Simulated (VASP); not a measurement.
# CaNi2 (Fd-3m) in VASP: single point with PBEsol+D3(BJ)

Aim: the single point of CaNi2 with PBEsol+D3(BJ).

Program: VASP 6.6.1. These are calculated values, not measurements. Logs are shortened: lines on timing, memory, paths and dates and some standing lists are left out, and cuts for length are marked.

**1. The cell of the first run**

Symmetry: Fd-3m, No. 227, cubic system. The conventional cell has a = 6.964 Å, b = 6.964 Å, c = 6.964 Å, α = 90.00°, β = 90.00°, γ = 90.00°. Ca (site symmetry -43m) has 12 Ni at 2.89 Å and 4 Ca at 3.02 Å within 3.8 Å. Ni (site symmetry -3m) has 6 Ni at 2.46 Å and 6 Ca at 2.89 Å within 3.3 Å.

**2. Single point, PBEsol+D3(BJ), collinear spin, ferromagnetic start**

Input file INCAR:

```
SYSTEM = CaNi2
ALGO = Normal ; EDIFF = 1E-7
ENCUT = 520 ; GGA = PS
ISIF = 2 ; ISMEAR = 0
ISPIN = 2 ; IVDW = 12
LASPH = .True. ; LCHARG = .False.
LMAXMIX = 4 ; LORBIT = 11
LREAL = .False. ; LWAVE = .False.
MAGMOM = 0 0 2 2 2 2 ; NBANDS = 43
NELM = 150 ; PREC = Accurate
SIGMA = 0.1
```

Input file KPOINTS:

```
k-points
0
Gamma
  8 8 8
  0 0 0
```

Input file POSCAR:

```
CaNi2
1.0
    0.0000000000      3.4820696877      3.4820696877
    3.4820696877      0.0000000000      3.4820696877
    3.4820696877      3.4820696877      0.0000000000
Ca Ni
2 4
Direct
    0.0000000000      0.0000000000      0.0000000000
    0.2500000000      0.2500000000      0.2500000000
    0.6250000000      0.6250000000      0.6250000000
    0.1250000000      0.6250000000      0.6250000000
    0.6250000000      0.1250000000      0.6250000000
    0.6250000000      0.6250000000      0.1250000000
```

Potentials or basis: VASP PAW PBE potentials, release 64 (Ca_sv, Ni).

Run with:

```
$ cat potpaw_PBE.64/Ca_sv/POTCAR potpaw_PBE.64/Ni/POTCAR > POTCAR
$ mpirun -np 1 vasp_std > vasp.out
```

OUTCAR:

```text
SYSTEM = CaNi2
   EDIFF = 1E-7
   ENCUT = 520
   GGA = PS
   ISIF = 2
   ISMEAR = 0
   ISPIN = 2
   IVDW = 12
   LASPH = .True.
   LORBIT = 11
   LREAL = .False.
   NELM = 150
   PREC = Accurate
 IVDW          = 12

 ion  position               nearest neighbor table
   1  0.000  0.000  0.000-   3 2.89   3 2.89   3 2.89   4 2.89   5 2.89   6 2.89   5 2.89   4 2.89
                             5 2.89   4 2.89   6 2.89   6 2.89   2 3.02   2 3.02   2 3.02   2 3.02
   2  0.250  0.250  0.250-   4 2.89   5 2.89   6 2.89   3 2.89   3 2.89   3 2.89   4 2.89   4 2.89
                             5 2.89   5 2.89   6 2.89   6 2.89   1 3.02   1 3.02   1 3.02   1 3.02
   3  0.625  0.625  0.625-   4 2.46   5 2.46   6 2.46   6 2.46   5 2.46   4 2.46   1 2.89   2 2.89
                             1 2.89   2 2.89   1 2.89   2 2.89
   4  0.125  0.625  0.625-   3 2.46   6 2.46   5 2.46   3 2.46   5 2.46   6 2.46   1 2.89   2 2.89
                             2 2.89   1 2.89   2 2.89   1 2.89
   5  0.625  0.125  0.625-   3 2.46   6 2.46   3 2.46   4 2.46   6 2.46   4 2.46   1 2.89   2 2.89
                             1 2.89   2 2.89   1 2.89   2 2.89
   6  0.625  0.625  0.125-   3 2.46   3 2.46   4 2.46   5 2.46   5 2.46   4 2.46   1 2.89   2 2.89
                             1 2.89   2 2.89   1 2.89   2 2.89

  LATTYP: Found a face centered cubic cell.
 ALAT       =     6.9641393754

  Lattice vectors:

 A1 = (   0.0000000000,   3.4820696877,   3.4820696877)
 A2 = (   3.4820696877,   0.0000000000,   3.4820696877)
 A3 = (   3.4820696877,   3.4820696877,   0.0000000000)

Analysis of symmetry for initial positions (statically):
=====================================================================
 Subroutine PRICEL returns:
 Original cell was already a primitive cell.

 Routine SETGRP: Setting up the symmetry group for a
 face centered cubic supercell.

 Subroutine GETGRP returns: Found 48 space group operations
 (whereof 24 operations were pure point group operations)
 out of a pool of 48 trial point group operations.

The static configuration has the point symmetry T_d .
 The point group associated with its full space group is O_h .

Analysis of symmetry for dynamics (positions and initial velocities):
=====================================================================
 Subroutine PRICEL returns:
 Original cell was already a primitive cell.

 Routine SETGRP: Setting up the symmetry group for a
 face centered cubic supercell.

 Subroutine GETGRP returns: Found 48 space group operations
 (whereof 24 operations were pure point group operations)
 out of a pool of 48 trial point group operations.

The dynamic configuration has the point symmetry T_d .
 The point group associated with its full space group is O_h .

Analysis of structural, dynamic, and magnetic symmetry:
[... 164 lines left out ...]
  ---------------------------------------------------
  ext. energy  EPLUGINS =         0.00000000
  ---------------------------------------------------
  free energy    TOTEN  =       -29.83586280 eV

  energy without entropy =      -29.80443510  energy(sigma->0) =      -29.82014895

 E-fermi :   7.1370     XC(G=0): -12.0258

 val. band max:        7.1131395008   @ k =  -0.3750   0.1250   0.0000
 cond. band min:       7.1615692042   @ k =  -0.3750   0.3750   0.0000
 fundamental gap:      0.0484297034
 Fermi energy:         7.1370288639

 spin component 1

 k-point     1 :       0.0000    0.0000    0.0000
  band No.  band energies     occupation
      1     -32.7946      1.00000
      2     -32.5662      1.00000
      3     -14.1375      1.00000
      4     -14.1375      1.00000
      5     -14.1375      1.00000
      6     -13.7123      1.00000
[... 1069 lines left out ...]
     41      13.4741      0.00000
     42      13.5215      0.00000

 [... further k-points ...]

 spin component 2

 k-point     1 :       0.0000    0.0000    0.0000
  band No.  band energies     occupation
      1     -32.7946      1.00000
      2     -32.5662      1.00000
      3     -14.1375      1.00000
      4     -14.1375      1.00000
      5     -14.1375      1.00000
      6     -13.7123      1.00000
[... 1069 lines left out ...]
     41      13.4741      0.00000
     42      13.5215      0.00000

 [... further k-points ...]

 [bands above 42 left out]

------------------------ aborting loop because EDIFF is reached ----------------------------------------

 Edisp (eV)   -2.64223

 E8    (eV) :    -1.8147

  FORCE on cell =-STRESS in cart. coord.  units (eV):
  Direction    XX          YY          ZZ          XY          YZ          ZX
  --------------------------------------------------------------------------------------
  -------------------------------------------------------------------------------------
  Total       0.14785     0.14785     0.14785     0.00000    -0.00000    -0.00000
  in kB       2.80536     2.80536     2.80536     0.00000    -0.00000    -0.00000
  external pressure =        2.81 kB  Pullay stress =        0.00 kB

 VOLUME and BASIS-vectors are now :
 -----------------------------------------------------------------------------
  energy-cutoff  :      520.00
  volume of cell :       84.44
      direct lattice vectors                 reciprocal lattice vectors
     0.000000000  3.482069688  3.482069688    -0.143592761  0.143592761  0.143592761
     3.482069688  0.000000000  3.482069688     0.143592761 -0.143592761  0.143592761
     3.482069688  3.482069688  0.000000000     0.143592761  0.143592761 -0.143592761

 POSITION                                       TOTAL-FORCE (eV/Angst)
 -----------------------------------------------------------------------------------
      0.00000      0.00000      0.00000         0.000000      0.000000      0.000000
      1.74103      1.74103      1.74103        -0.000000     -0.000000     -0.000000
      4.35259      4.35259      4.35259         0.000000      0.000000      0.000000
      4.35259      2.61155      2.61155         0.000000      0.000000      0.000000
      2.61155      4.35259      2.61155         0.000000      0.000000      0.000000
      2.61155      2.61155      4.35259         0.000000      0.000000      0.000000
 -----------------------------------------------------------------------------------
    total drift:                                0.000000      0.000000      0.000000

  FREE ENERGIE OF THE ION-ELECTRON SYSTEM (eV)
  ---------------------------------------------------
  free  energy   TOTEN  =       -32.4780879384 eV

  energy  without entropy=      -32.4466602376  energy(sigma->0) =      -32.46237409

 total charge

# of ion       s       p       d       tot
------------------------------------------
    1        2.084   5.860   0.393   8.336
    2        2.084   5.860   0.393   8.336
    3        0.558   0.416   8.377   9.352
    4        0.558   0.416   8.377   9.352
    5        0.558   0.416   8.377   9.352
    6        0.558   0.416   8.377   9.352
--------------------------------------------------
tot          6.401  13.385  34.295  54.080

 magnetization (x)

# of ion       s       p       d       tot
------------------------------------------
    1        0.000  -0.000  -0.000  -0.000
    2        0.000  -0.000  -0.000  -0.000
    3        0.000   0.000   0.000   0.000
    4        0.000   0.000   0.000   0.000
    5        0.000   0.000   0.000   0.000
    6        0.000   0.000   0.000   0.000
--------------------------------------------------
tot          0.000   0.000   0.000   0.000
```

Wall time 6.6 min (1 thread of AMD EPYC 7R43 (Zen 3), shared host); peak memory 0.36 GiB.

What came out:

* Free energy: -32.4781 eV
* Pressure: 0.3 GPa
* Band gap on the k mesh: zero (filled and empty bands overlap)
* Net moment: 0.00 μB per cell
* Valence electrons inside the program's atomic spheres: Ca 8.34; Ni 9.35
* Dispersion energy per atom: -0.440 eV

Caveat: the moments typed at the start vanished in this run; the PAW data sets were made with another functional, which shifts forces and pressure a little.

The gap in the log of VASP goes by the Fermi energy; the results here count the filled bands.